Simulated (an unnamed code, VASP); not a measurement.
**Cross-check of MgTe between VASP and the unnamed code**

One calculation is typed for both programs; each brings its own data sets and cutoff. How far apart do they land?

Program: the unnamed code. Level of theory: plane waves, with VASP 6.6.1 beside it; band structure at HSE06. Results are calculated unless marked as measured.

### Step 1. The structure

The structure is cubic, space group F-43m (No. 216). Conventional cell: a = 6.464 Å, b = 6.464 Å, c = 6.464 Å, α = 90.00°, β = 90.00°, γ = 90.00°. Te has 4 Mg at 2.80 Å nearest. Nearest to Mg lie 4 Te at 2.80 Å. Farther neighbours and most contacts between anions are not listed.

Structure file:

```cif
data_structure
_symmetry_space_group_name_H-M 'P 1'
_symmetry_Int_Tables_number 1
_cell_length_a 4.5707
_cell_length_b 4.5707
_cell_length_c 4.5707
_cell_angle_alpha 60.000
_cell_angle_beta 60.000
_cell_angle_gamma 60.000
_cell_volume 67.52
loop_
_atom_site_label
_atom_site_type_symbol
_atom_site_fract_x
_atom_site_fract_y
_atom_site_fract_z
_atom_site_occupancy
Te1 Te 0.25000 0.25000 0.25000 1
Mg2 Mg 0.00000 0.00000 0.00000 1
```

### Step 2. The unnamed code: band structure, HSE06

The unnamed code runs on its default PAW (the set named soft_2) files.

The same path points are solved in both programs, so levels can be compared one by one.

File input.yaml:

```yaml
crystal:
  lattice:
    - [0.0, 3.2319988239, 3.2319988239]
    - [3.2319988239, 0.0, 3.2319988239]
    - [3.2319988239, 3.2319988239, 0.0]
  atoms:
    - { symbol: Te, position: [0.25, 0.25, 0.25] }
    - { symbol: Mg, position: [0.0, 0.0, 0.0] }
hamiltonian:
  xc: { exchange: pbe, correlation: pbe, exx: { coeff: 0.25, omega: 0.2 } }
  pseudopotentials: { kind: paw }
kpoints:
  mp_grid: { grid: [4, 4, 4] }
  band_path:
    path:
      - [0.0, 0.0, 0.0]
      - [0.5, 0.0, 0.5]
      - [0.5, 0.22222, 0.72222]
      - [0.40278, 0.34722, 0.75]
      - [0.125, 0.125, 0.25]
      - [0.27778, 0.27778, 0.27778]
      - [0.55556, 0.38889, 0.55556]
      - [0.58333, 0.25, 0.66667]
      - [0.5, 0.30556, 0.69444]
      - [0.48611, 0.48611, 0.52778]
      - [0.625, 0.25, 0.625]
      - [0.5, 0.0, 0.5]
    npoints: 1
scf:
  occupations: { method: gaussian, width: 0.03 }
  n_extra_bands: 7
output:
  forces: true
  stress: true
  eigenvalues: true
```

The run is started by

```console
$ dft run input.yaml --threads 4 --pin off --max-ram 9216MiB --backend cpu --events-out ev --progress --plain --runs-dir out
```

Numbers of over 12 decimals in the logs are rounded to 6 here.

The log of the run:

```text
Warning: output.stress: scf.convergence.dr2_threshold = 1e-7 eV (the SCF's general default) is looser than the 2e-10 eV advised for a printed stress (1e-10 eV for each atom of the cell: 2). What an SCF threshold leaves in a stress goes as its square root, and in the free energy as the threshold itself, and one threshold admits the most on a small cell: [figures from the program's tests cut] Set scf.convergence.dr2_threshold to 2e-10 eV or tighter. The threshold is an SCF's pass mark: one that does not reach it within its budget of iterations ends unconverged, or closes short of it on a stop that the run arms, and scf.convergence.dr2_threshold's page says what that costs each kind of run
Warning: output.stress: scf.exx.energy_threshold = 1e-6 eV is looser than the 2e-8 eV advised for a stress under a hybrid functional (1e-8 eV for each atom of the cell: 2). Every SCF of the exchange loop can meet its threshold on dr2 while the loop round them stops early: no threshold on dr2 bounds what that leaves in the stress. Set scf.exx.energy_threshold to 2e-8 eV or tighter. The threshold is the loop's pass mark: a loop that does not reach it within its budget of cycles ends unconverged, and scf.exx.energy_threshold's page has the law
scf.n_extra_bands = 7 over 13 filled bands (N_el = 26.0): the run solves 20 bands
Engine: dft, aarch64-unknown-linux-gnu
Pseudopotentials: kind: paw
Pseudopotential: Te, paw, valence charge 16, recommended cutoff 420 eV (normal), Te.paw
Pseudopotential: Mg, paw, valence charge 10, recommended cutoff 420 eV (normal), Mg.paw
Functional definition: unnamed
  parameter a_1 = 0.25
  parameter omega_1 = 0.2/angstrom
  exchange = pbe_x + (-a_1)*pbe_x_sr(omega_1) + a_1*exact_x_sr(omega_1)
  correlation = pbe_c
Crystal: 2 atoms, lattice volume = 67.522 Å³
Basis set: ecut = 420 eV, 1363 PW (Γ), exchange–correlation on 64×64×64 points (8 copies of the dense FFT grid, shifted against one another)
Bands: 20, of which v1, the nominal top of the filled ones, is band 13 counted from 1 (12 counted from 0)
Symmetry: 24 space group operations
Space group: F-43m (ITA 216), of the structure as read, at distance tolerance 4.1e-5 Å
k-points: 8 of 64 (time reversal used)
Non-local potential: Te, projectors of the file, l = 0: 2, l = 1: 2, l = 2: 2, l = 3: 2
Non-local potential: Mg, projectors of the file, l = 0: 3, l = 1: 2, l = 2: 1
PAW form: soft (Blöchl's): semilocal exchange-correlation on the pseudo side does not see the compensation charge
PAW frozen core: Te, regenerated for the run's functional, and the local potential with it (the file was generated under x = pbe(κ = 0.804, μ = 0.219515), c = pbe(β = 0.066725))
PAW frozen core: Mg, regenerated for the run's functional, and the local potential with it (the file was generated under x = pbe(κ = 0.804, μ = 0.219515), c = pbe(β = 0.066725))
PAW one-centre angular grid: Te, 590 points (default); XC on 64 Gauss nodes
PAW one-centre angular grid: Mg, 110 points (default); XC on 96 Gauss nodes
Initial density: superposition of atomic densities (neutral atoms: chi_scale 0, normalization atom), corrected by the library's trained network
Initial wavefunctions: pseudopotential atomic-orbital guess
Functional: x = pbe(κ = 0.804, μ = 0.219515), c = pbe(β = 0.066725), warm-up for x = pbe(κ = 0.804, μ = 0.219515) + 0.25 (exact − pbe) at short range (hse, ω = 0.2 Å⁻¹), c = pbe(β = 0.066725)
SCF iter   1: F=—  HF=-8905.491989 eV  |F-HF|=—  |Δ(HF+E_count)|=         —  Δρ=4.81e-4  dr2=2.69e-4  ethr=1.77e-3  ⟨swp⟩=2.2  Hψ=1133  notcnv=0
preconditioner: auto → none  [insulator: Δε(μ)=2.408 eV  Ē_g=10.950 eV  σ=0.030 eV  W_gap=1.00  n_scr=14 (ndim 8)  ℏωp=12.8 eV  f_vac=0.114  D(μ)=0.00/eV (n_scr^D=0)]
iter 2 solved again at ethr=6.23e-8 eV; its pass at ethr=1.03e-6 eV (dr2=1.62e-5 eV) is discarded
SCF iter   2: F=-8905.491931 eV  HF=-8905.491927 eV  |F-HF|=3.93e-6  |Δ(HF+E_count)|=   6.13e-5  Δρ=1.72e-4  dr2=1.61e-5  ethr=6.23e-8  ⟨swp⟩=2.9  Hψ=651  notcnv=0
SCF 1 stopped early in 2 iterations: F = -8905.491931 eV  dr2 = 1.61e-5
  greatest PAW one-centre occupation: 1.000 electrons in one spin orbital (limit 2), on the Mg atom at site 1 (counted from 0), in its partial waves of l = 0
Initial density: handed on by an earlier stage of this run
Initial wavefunctions: those handed on with the density
Functional: x = pbe(κ = 0.804, μ = 0.219515) + 0.25 (exact − pbe) at short range (hse, ω = 0.2 Å⁻¹), c = pbe(β = 0.066725)
Exchange kernel: α = 0.2500, screened, ω = 0.2000 Å⁻¹, Wigner–Seitz truncation, v(0) = 1120.4999 eV·Å³, q-mesh 4×4×4, nearest image of the exchange supercell L = 18.28 Å, pair-density grid 18×18×18, without the augmentation charges, whose exchange is taken in its separable form by FFT convolution over the k-point mesh (sized by the pseudopotential files, 25×25×25 at the most), smooth part of the exact exchange by density-matrix convolution
Frozen-core exchange: fock
SCF iter   1: F=—  HF=-8910.463287 eV  |F-HF|=—  |Δ(HF+E_count)|=         —  Δρ=3.05e-3  dr2=3.87e-3  ethr=6.19e-7  ⟨swp⟩=9.4  Hψ=802  notcnv=0
preconditioner: auto → none  [insulator: Δε(μ)=3.260 eV  Ē_g=12.281 eV  σ=0.030 eV  W_gap=1.00  n_scr=14 (ndim 8)  ℏωp=12.8 eV  f_vac=0.114  D(μ)=0.00/eV (n_scr^D=0)]
SCF iter   2: F=—  HF=-8910.461249 eV  |F-HF|=—  |Δ(HF+E_count)|=   2.04e-3  Δρ=1.15e-3  dr2=6.62e-4  ethr=6.19e-7  ⟨swp⟩=4.0  Hψ=420  notcnv=0
SCF iter   3: F=—  HF=-8910.463799 eV  |F-HF|=—  |Δ(HF+E_count)|=   2.55e-3  Δρ=5.14e-4  dr2=1.19e-4  ethr=6.19e-7  ⟨swp⟩=4.1  Hψ=436  notcnv=0
SCF iter   4: F=—  HF=-8910.463779 eV  |F-HF|=—  |Δ(HF+E_count)|=   2.05e-5  Δρ=1.17e-4  dr2=8.09e-6  ethr=4.24e-7  ⟨swp⟩=3.0  Hψ=285  notcnv=0
SCF iter   5: F=-8910.463805 eV  HF=-8910.463804 eV  |F-HF|=8.95e-7  |Δ(HF+E_count)|=   2.51e-5  Δρ=2.99e-5  dr2=5.25e-7  ethr=2.15e-8  ⟨swp⟩=4.2  Hψ=344  notcnv=0  defer=1
SCF 2 stopped early in 5 iterations: F = -8910.463805 eV  dr2 = 5.25e-7
hybrid outer 1: dexx = +3.027e-3 eV, tail = 6.47e-5 eV
Exchange kernel: α = 0.2500, screened, ω = 0.2000 Å⁻¹, Wigner–Seitz truncation, v(0) = 1120.4999 eV·Å³, q-mesh 4×4×4, nearest image of the exchange supercell L = 18.28 Å, pair-density grid 18×18×18, without the augmentation charges, whose exchange is taken in its separable form by FFT convolution over the k-point mesh (sized by the pseudopotential files, 25×25×25 at the most), smooth part of the exact exchange by density-matrix convolution
Frozen-core exchange: fock
SCF iter   1: F=—  HF=-8910.463815 eV  |F-HF|=—  |Δ(HF+E_count)|=         —  Δρ=2.99e-5  dr2=7.80e-7  ethr=1.24e-6  ⟨swp⟩=4.1  Hψ=366  notcnv=0
preconditioner: auto → none  [insulator: Δε(μ)=3.299 eV  Ē_g=12.278 eV  σ=0.030 eV  W_gap=1.00  n_scr=14 (ndim 8)  ℏωp=12.8 eV  f_vac=0.117  D(μ)=0.00/eV (n_scr^D=0)]
SCF iter   2: F=—  HF=-8910.463815 eV  |F-HF|=—  |Δ(HF+E_count)|=   2.91e-7  Δρ=9.12e-6  dr2=4.96e-8  ethr=2.89e-9  ⟨swp⟩=3.6  Hψ=377  notcnv=0
SCF iter   3: F=—  HF=-8910.463815 eV  |F-HF|=—  |Δ(HF+E_count)|=   1.22e-7  Δρ=4.92e-6  dr2=1.57e-8  ethr=1.33e-10  ⟨swp⟩=3.8  Hψ=397  notcnv=0  defer=7
SCF iter   4: F=-8910.463815 eV  HF=-8910.463815 eV  |F-HF|=1.40e-10  |Δ(HF+E_count)|=   5.60e-9  Δρ=1.35e-6  dr2=6.65e-10  ethr=5.73e-11  ⟨swp⟩=3.5  Hψ=362  notcnv=0  defer=4
SCF 3 converged in 4 iterations: F = -8910.463815 eV  dr2 = 6.65e-10
  Residual-converged pass: ⟨swp⟩=3.0  Hψ=322  notcnv=0  max |occ|·‖R‖ = 2.2e-6 eV (tolerance 2.4e-6 eV)  dr2=6.60e-10  dr2_onsite=1.30e-10  max |Δocc| = 0.0e0
hybrid outer 2: dexx = +1.522e-7 eV, tail = 1.55e-8 eV, Δε = 2.18e-3 eV (about 9.11e-5 eV left of the loop's levels)
NSCF: frozen V_eff on 12 k-points
hybrid SCF converged: 2 outer / 9 inner (+2 warm-up), last move |dexx| = 1.52e-7 eV, tail = 1.55e-8 eV
Stability not checked: this state was not tested for a lower state beside it, because the functional holds exact exchange (a hybrid, or Hartree-Fock), whose exchange loop this test does not read (fock_operator; see scf.lower_state_search)
Free energy (F): -8910.463815 eV
Frozen-core exchange: fock
Harris-Foulkes:  -8910.463815 eV  (|F-HF|=1.40e-10)
Internal energy: -8910.463815 eV  (E = F + TS)
E sigma→0 (E₀):  -8910.463815 eV
Fermi energy:    5.408977 eV
--- Per-component energies (eV) ---
  E_band       = -736.156236
  E_kinetic    = 256.356530
  E_local      = -3310.040117  (includes V_loc(G=0)·N_el)
  E_nonlocal   = -216.182877
  E_hartree    = 1577.384371
  E_xc         = -123.784636
  E_vxc        = -114.037075  (∫ρ·V_xc dr)
  E_exx        = -97.040373  (= α·E_x^exact, valence–valence)
  E_paw        = -4893.096989  (= ΣΔE_a)
  E_vpaw       = -312.941302  (= ΣTr[D̂ρ^β])
  E_aug_tail   = -0.000216  (compensation charges beyond the density's cutoff)
  E_ewald      = -2103.844226
  E_core_change = -0.215284  (= ΣΔE_core)
  E_smearing   = -0.000000  (= −TS)
  E_closure    = 0.000000  (closes the sum)
  Σ components = -8910.463815   (vs F -8910.463815, Δ=-1.82e-12)
--- Forces (eV/Å), atoms counted from 1 ---
  atom   1  Te     0.00000000    -0.00000000    -0.00000000
  atom   2  Mg     0.00000000    -0.00000000     0.00000000
  max |Σ_I F_I| component: 1.67e-16 eV/Å
--- Stress (GPa, compression-positive) ---
        0.093547       0.000000      -0.000000
        0.000000       0.093547       0.000000
        0.000000       0.000000       0.093547
  P = ⅓ Tr σ = 0.0935 GPa (0.935 kbar)
--- Band table (eV; the first three rows and the last of 8) ---
  k-point 0: bands = [... 9 lower, -7.3766, 3.7595, 3.7595, 3.7595, 7.0582, 10.1577, 10.1577, 10.1577, ... 3 higher]
  k-point 1: bands = [... 9 lower, -7.0686, 1.6650, 3.5161, 3.5161, 8.0977, 10.5016, 10.5016, 10.8168, ... 3 higher]
  k-point 2: bands = [... 9 lower, -6.6997, 0.2710, 3.3064, 3.3064, 7.8415, 10.1927, 10.1927, 12.0395, ... 3 higher]
  k-point 7: bands = [... 9 lower, -6.4607, 0.8579, 1.7388, 2.2181, 9.1326, 10.4055, 10.9432, 11.0654, ... 3 higher]
```

Run time: 20 s. Hardware: 4 threads of Arm Neoverse V1, shared host; peak memory 0.78 GiB.

Reading the cycles: dr2 is the Hartree energy of the density residual (eV), the measure of convergence; HF is the Harris–Foulkes estimate of the energy, which meets the free energy F at convergence.

[end of part 1 of 2]

[Lines on the potential files, build, host, timing and source positions are cut from VASP's logs without a mark.]

[Logs are printed without paths, hosts, clocks, repeated set-up lines and the standing remarks that a program may print on its own settings, such as how far it seeks lower states.]

[Hosts, paths, dates, database ids (printed as entryN), source tags and the programs' standing remarks are cut or masked in the printed files.]
